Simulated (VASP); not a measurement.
# Ta11WN20 (a cell with a defect) in VASP: a series of runs, part 2 of 2

VASP 6.6.1.

### 4 Single point, PBEsol

INCAR reads:

```
SYSTEM = Ta11WN20
PREC = Accurate
ENCUT = 520
EDIFF = 1E-6
ISMEAR = -1
SIGMA = 0.01
LREAL = Auto
LASPH = .TRUE.
NELM = 120
ALGO = Normal
ISIF = 2
LWAVE = .FALSE.
LCHARG = .FALSE.
GGA = PS
NELECT = 234.0
NBANDS = 140
GGA_COMPAT = .FALSE.
```

KPOINTS reads:

```
Automatic mesh
0
Gamma
  1 1 1
  0.25 0.25 0.25
```

POSCAR reads:

```
Ta11WN20
1.0
    1.9387053200     -5.1062032500      0.0000000000
    3.8774106500     10.2124065000      0.0000000000
    0.0000000000      0.0000000000     10.2351147900
Ta N W
11 20 1
Direct
    0.1906989812      0.3957310551      0.2461906323
    0.8735520545      0.0694607810      0.4380349985
    0.1359586565      0.4321743947      0.5638830933
    0.1265499107      0.4315844623      0.9389870944
    0.8073203462      0.1016885293      0.7489179162
    0.8672819941      0.0667996176      0.0598818766
    0.1868302830      0.8949078913      0.2488809457
    0.1318610065      0.9326163187      0.5608477830
    0.1335171139      0.9336718660      0.9392605757
    0.8057133783      0.6048832923      0.7525682110
    0.8680387106      0.5686217917      0.0601441531
    0.0334144911      0.4759031443      0.3763811331
    0.6976261920      0.1536368533      0.5687238511
    0.3182893619      0.3535150508      0.4272733198
    0.6926698222      0.1537167542      0.9262392408
    0.2301451941      0.3854210617      0.7474175418
    0.3056768456      0.3467001893      0.0731233024
    0.0358710266      0.4715638328      0.1198835604
    0.9578692056      0.0264977241      0.8796128028
    0.7645372096      0.1151197551      0.2520043331
    0.9697856356      0.0316154779      0.6193663936
    0.0439911236      0.9728933089      0.3806726154
    0.6916336118      0.6548344755      0.5716674990
    0.3023657489      0.8373286315      0.4282053898
    0.6892623289      0.6532460267      0.9262836866
    0.2377496464      0.8840932599      0.7491907522
    0.3078234114      0.8462014739      0.0724666468
    0.0422928091      0.9734254250      0.1199203070
    0.9550565354      0.5262102882      0.8780595372
    0.7648838701      0.6150512775      0.2514460445
    0.9504891607      0.5263880561      0.6138857428
    0.8805842807      0.5680402032      0.4403650074
```

Potentials or basis: VASP PAW PBE potentials, release 64 (Ta_pv, N, W_sv).

Launch:

```
> cat potpaw_PBE.64/Ta_pv/POTCAR potpaw_PBE.64/N/POTCAR potpaw_PBE.64/W_sv/POTCAR > POTCAR
> mpirun -np 1 vasp_std > vasp.out
```

OUTCAR:

```text
SYSTEM = Ta11WN20
   PREC = Accurate
   ENCUT = 520
   EDIFF = 1E-6
   ISMEAR = -1
   LREAL = Auto
   LASPH = .TRUE.
   NELM = 120
   ISIF = 2
   GGA = PS
   NELECT = 234.0

 ion  position               nearest neighbor table
   1  0.191  0.396  0.246-  18 2.03  20 2.04  17 2.08  30 2.08  12 2.10  14 2.15   6 3.19   2 3.21
                             4 3.22  11 3.23   3 3.32  32 3.33
   2  0.874  0.069  0.438-  22 1.95  21 2.05  14 2.07  24 2.08  20 2.16  13 2.21   8 2.99   1 3.21
                             5 3.25   7 3.28   3 3.30   8 3.34
   3  0.136  0.432  0.564-  31 1.98  23 2.02  13 2.02  16 2.11  12 2.15  14 2.23  32 2.97   5 3.19
                            10 3.22   2 3.30   1 3.32  32 3.36
   4  0.127  0.432  0.939-  29 1.95  15 2.02  18 2.05  25 2.05  16 2.20  17 2.25  11 2.99   1 3.22
                             5 3.23  10 3.24   6 3.31  11 3.33
   5  0.807  0.102  0.749-  21 2.04  19 2.04  16 2.06  26 2.07  15 2.13  13 2.14   3 3.19   4 3.23
                             8 3.25   6 3.25   2 3.25   9 3.26
   6  0.867  0.067  0.060-  28 1.95  27 2.04  17 2.04  19 2.04  20 2.21  15 2.24   9 2.99   1 3.19
                             5 3.25   7 3.26   4 3.31   9 3.31
   7  0.187  0.895  0.249-  28 2.03  30 2.03  22 2.04  20 2.09  27 2.12  24 2.18  11 3.19  32 3.23
                             9 3.24   8 3.26   6 3.26   2 3.28
   8  0.132  0.933  0.561-  21 1.93  23 2.02  22 2.03  13 2.06  26 2.19  24 2.29   2 2.99  10 3.21
                             5 3.25   7 3.26  32 3.33   2 3.34
   9  0.134  0.934  0.939-  19 1.94  15 2.03  25 2.04  28 2.04  26 2.21  27 2.24   6 2.99  10 3.18
[... 13 lines left out ...]
  20  0.765  0.115  0.252-   1 2.04   7 2.09   2 2.16   6 2.21
  21  0.970  0.032  0.619-   8 1.93   5 2.04   2 2.05
  22  0.044  0.973  0.381-   2 1.95   8 2.03   7 2.04
  23  0.692  0.655  0.572-   8 2.02   3 2.02  10 2.15  32 2.29
  24  0.302  0.837  0.428-  32 1.96   2 2.08   7 2.18   8 2.29
  25  0.689  0.653  0.926-   9 2.04   4 2.05  10 2.09  11 2.24
  26  0.238  0.884  0.749-  10 2.03   5 2.07   8 2.19   9 2.21
  27  0.308  0.846  0.072-  11 2.02   6 2.04   7 2.12   9 2.24
  28  0.042  0.973  0.120-   6 1.95   7 2.03   9 2.04
  29  0.955  0.526  0.878-   4 1.95  10 2.03  11 2.06
  30  0.765  0.615  0.251-   7 2.03   1 2.08  11 2.20  32 2.21
  31  0.950  0.526  0.614-  32 1.94   3 1.98  10 2.10
  32  0.881  0.568  0.440-  12 1.84  31 1.94  24 1.96  14 2.04  30 2.21  23 2.29   3 2.97   7 3.23
                            10 3.28   1 3.33   8 3.33   3 3.36

  LATTYP: Found a simple monoclinic cell.
 ALAT       =     5.4618577378
 B/A-ratio  =     1.8739255545
 C/A-ratio  =     1.4170164758
[... 215 lines left out ...]
  free energy    TOTEN  =      -363.33661886 eV

  energy without entropy =     -363.33661886  energy(sigma->0) =     -363.33661886

 E-fermi :   4.1260     XC(G=0): -11.4472

 val. band max:        3.7187159146   @ k =  -0.2500  -0.2500   0.2500
 cond. band min:       5.5980471668   @ k =   0.2500   0.2500   0.2500
 fundamental gap:      1.8793312522
 Fermi energy:         4.1259787148

 k-point     1 :       0.2500    0.2500    0.2500
  band No.  band energies     occupation
      1     -70.8096      2.00000
      2     -35.1526      2.00000
      3     -35.0192      2.00000
      4     -35.0003      2.00000
      5     -30.8542      2.00000
      6     -30.8317      2.00000
[... 121 lines left out ...]
    128       6.9912      0.00000
    129       7.0432      0.00000

 k-point     2 :      -0.2500   -0.2500    0.2500
  band No.  band energies     occupation
      1     -70.8096      2.00000
      2     -35.1526      2.00000
      3     -35.0192      2.00000
      4     -35.0003      2.00000
      5     -30.8497      2.00000
      6     -30.8408      2.00000
[... 121 lines left out ...]
    128       6.9517      0.00000
    129       7.0279      0.00000
 [bands above 129 left out]

------------------------ aborting loop because EDIFF is reached ----------------------------------------

  FORCE on cell =-STRESS in cart. coord.  units (eV):
  Direction    XX          YY          ZZ          XY          YZ          ZX
  --------------------------------------------------------------------------------------
  -------------------------------------------------------------------------------------
  Total      -14.4738818     -7.3657746     -9.1704587      1.1035644      1.8659361     -0.0721001
  in kB      -57.2180424    -29.1183256    -36.2525896      4.3626026      7.3764047     -0.2850257
  external PRESSURE =     -40.8629858 kB  Pullay stress =       0.0000000 kB

 VOLUME and BASIS-vectors are now :
 -----------------------------------------------------------------------------
  energy-cutoff  :      520.00
  volume of cell :      405.29
      direct lattice vectors                 reciprocal lattice vectors
     1.938705320 -5.106203250  0.000000000     0.257904074 -0.097920113  0.000000000
     3.877410650 10.212406500  0.000000000     0.128952037  0.048960057  0.000000000
     0.000000000  0.000000000 10.235114790     0.000000000  0.000000000  0.097702861

 POSITION                                       TOTAL-FORCE (eV/Angst)
 -----------------------------------------------------------------------------------
      1.90412      3.06762      2.51979         0.037699      0.040845      0.105215
      1.96289     -3.75117      4.48334         0.006593      0.000584     -0.013670
      1.93930      3.71931      5.77141         0.009418     -0.022706     -0.033478
      1.91877      3.76133      9.61064        -0.047274     -0.030012     -0.008980
      1.95944     -3.08386      7.66526         0.005770     -0.000105     -0.035116
      1.94041     -3.74633      0.61290         0.003458      0.035028      0.026011
[... 24 lines left out ...]
      3.88374      0.52230      6.28319        -0.017589     -0.017181      0.162172
      3.90972      1.30462      4.50719        -0.098832      0.153056     -0.055768
 -----------------------------------------------------------------------------------
    total drift:                               -0.002282      0.001316     -0.005165

  FREE ENERGIE OF THE ION-ELECTRON SYSTEM (eV)
  ---------------------------------------------------
  free  energy   TOTEN  =      -363.3366188647 eV

  energy  without entropy=     -363.3366188647  energy(sigma->0) =     -363.33661886
```

Run time: 6.8 min. Hardware: 1 thread of Intel Xeon Platinum 8488C (Sapphire Rapids), shared host; peak memory 0.64 GiB.

What came out:

```
Free energy   : -363.3366 eV
Largest force : 0.191 eV/Å
```

Forces in eV/Å, atoms in the order of the input:
```
Ta   0.038  0.041  0.105
Ta   0.007  0.001 -0.014
Ta   0.009 -0.023 -0.033
Ta  -0.047 -0.030 -0.009
Ta   0.006  0.000 -0.035
Ta   0.003  0.035  0.026
Ta   0.020 -0.023  0.050
Ta  -0.013 -0.005 -0.014
Ta   0.014 -0.040 -0.007
Ta   0.015  0.011 -0.054
Ta   0.009  0.038  0.024
N   -0.011 -0.124 -0.139
N   -0.079  0.013  0.025
N    0.051 -0.041  0.018
N    0.048  0.023  0.023
N    0.010  0.028  0.034
N   -0.032 -0.018 -0.048
N    0.038 -0.041  0.010
N    0.006  0.022 -0.017
N   -0.012 -0.009 -0.031
N   -0.017  0.022  0.105
N    0.012 -0.024 -0.091
N   -0.035  0.016  0.001
N    0.140 -0.006 -0.012
N    0.061  0.008  0.025
N    0.011  0.004  0.022
N   -0.067 -0.026 -0.034
N   -0.008 -0.008  0.011
N   -0.006  0.020 -0.013
N   -0.054  0.000 -0.036
N   -0.018 -0.017  0.162
W   -0.099  0.153 -0.056
```

Levels at points of the mesh, in eV from the Fermi level:
```
           k point  band 114  band 115  band 116  band 117  band 118  band 119  band 120  band 121
(0.25, 0.25, 0.25)     -0.90     -0.83     -0.68     -0.42      1.47      1.67      1.90      1.99
```

Caveat: the k points lie up to 1.23 Å⁻¹ apart; the cell carries a net charge on a neutralising background, which shifts energy and pressure; the cell is charged against a uniform background, so pressure and absolute levels hang on convention; the PAW data sets were made with another functional, which shifts forces and pressure a little; spin-orbit coupling is left out, which moves the levels of the heavy elements.

### 5 Single point, PBEsol

INCAR reads:

```
PREC = Accurate
ENCUT = 520
EDIFF = 1E-6
ISMEAR = -1
SIGMA = 0.01
LREAL = Auto
LASPH = True
NELM = 120
ALGO = Normal
ISIF = 2
LWAVE = False
LCHARG = False
GGA = PS
NBANDS = 140
NELECT = 236.0
GGA_COMPAT = False
```

KPOINTS is that of step 4.

POSCAR reads:

```
Ta11WN20
1.0
    1.9387053243     -5.1062032507      0.0000000000
    3.8774106485     10.2124065013      0.0000000000
    0.0000000000      0.0000000000     10.2351147877
Ta N W
11 20 1
Direct
    0.1947295945      0.3993951719      0.2549641506
    0.8725944503      0.0673067911      0.4407890033
    0.1303018600      0.4361162699      0.5508205093
    0.1298561712      0.4358479780      0.9368014690
    0.8120259682      0.1056850194      0.7503249530
    0.8715118224      0.0702783695      0.0612144164
    0.1858746284      0.8929837004      0.2503560395
    0.1312312651      0.9324315170      0.5613803003
    0.1299197724      0.9317205061      0.9410780179
    0.7978064486      0.6020585705      0.7485793310
    0.8625635655      0.5641514837      0.0644042068
    0.0494543719      0.4815532866      0.3686437427
    0.6995874597      0.1551404632      0.5684435572
    0.3339240177      0.3444469175      0.4284919421
    0.6906725025      0.1531900570      0.9270203905
    0.2321338565      0.3823323773      0.7494576926
    0.3056878610      0.3463253977      0.0715179201
    0.0133110192      0.4585801339      0.1176101941
    0.9684610032      0.0319673947      0.8803274412
    0.7669770489      0.1136263039      0.2538648975
    0.9450576941      0.0187077101      0.6218972639
    0.0645891229      0.9824433075      0.3805234561
    0.6822016184      0.6571254271      0.5694982195
    0.2971345737      0.8338004987      0.4295287911
    0.6887587274      0.6542972311      0.9284076131
    0.2349530602      0.8857373168      0.7490004688
    0.3090710881      0.8476458991      0.0729631028
    0.0328556677      0.9693638871      0.1212556108
    0.9799289901      0.5409443302      0.8807516410
    0.7612871310      0.6178183145      0.2488048386
    0.9232094445      0.5090039209      0.6301213861
    0.8728527631      0.5625543539      0.4545023828
```

Launch:

```
> cat potpaw_PBE.64/Ta_pv/POTCAR potpaw_PBE.64/N/POTCAR potpaw_PBE.64/W_sv/POTCAR > POTCAR
> mpirun -np 1 vasp_std > vasp.out
```

Wall time 7.6 min (1 thread of Intel Xeon Platinum 8488C (Sapphire Rapids), shared host); peak memory 0.63 GiB.

The run converged. Its results:

```yaml
Free_energy: -352.2059 eV
Largest_force: 0.203 eV/Å
```

Forces in eV/Å, atoms in the order of the input:
```
Ta   0.113  0.115  0.018
Ta   0.032  0.076 -0.073
Ta  -0.037  0.028 -0.067
Ta   0.023 -0.060 -0.015
Ta  -0.046  0.038 -0.012
Ta   0.034  0.045  0.070
Ta   0.038 -0.048 -0.002
Ta  -0.019 -0.069  0.041
Ta  -0.010 -0.041 -0.077
Ta  -0.043 -0.102 -0.030
Ta  -0.005  0.018  0.017
N    0.033 -0.148 -0.048
N   -0.046  0.005 -0.016
N   -0.053 -0.093  0.020
N    0.049  0.015  0.026
N    0.036 -0.036  0.012
N   -0.087 -0.049 -0.018
N   -0.028 -0.028  0.016
N   -0.014  0.034 -0.032
N   -0.044  0.001 -0.016
N    0.027  0.016  0.090
N   -0.026  0.019 -0.082
N    0.061  0.057 -0.011
N    0.051  0.001  0.031
N    0.059  0.039  0.026
N    0.043 -0.011  0.023
N   -0.076 -0.020 -0.022
N    0.006 -0.024  0.032
N    0.002  0.063  0.000
N   -0.005  0.050 -0.006
N    0.100  0.065  0.164
W   -0.172  0.043 -0.059
```

Levels at points of the mesh, in eV from the Fermi level:
```
           k point  band 116  band 117  band 118  band 119  band 120  band 121
(0.25, 0.25, 0.25)     -2.00     -1.78     -0.32      0.24      0.50      0.63
```

Caveat: the k points lie up to 1.23 Å⁻¹ apart; the cell carries a net charge on a neutralising background, which shifts energy and pressure; the cell is charged against a uniform background, so pressure and absolute levels hang on convention; the PAW data sets were made with another functional, which shifts forces and pressure a little; spin-orbit coupling is left out, which moves the levels of the heavy elements.
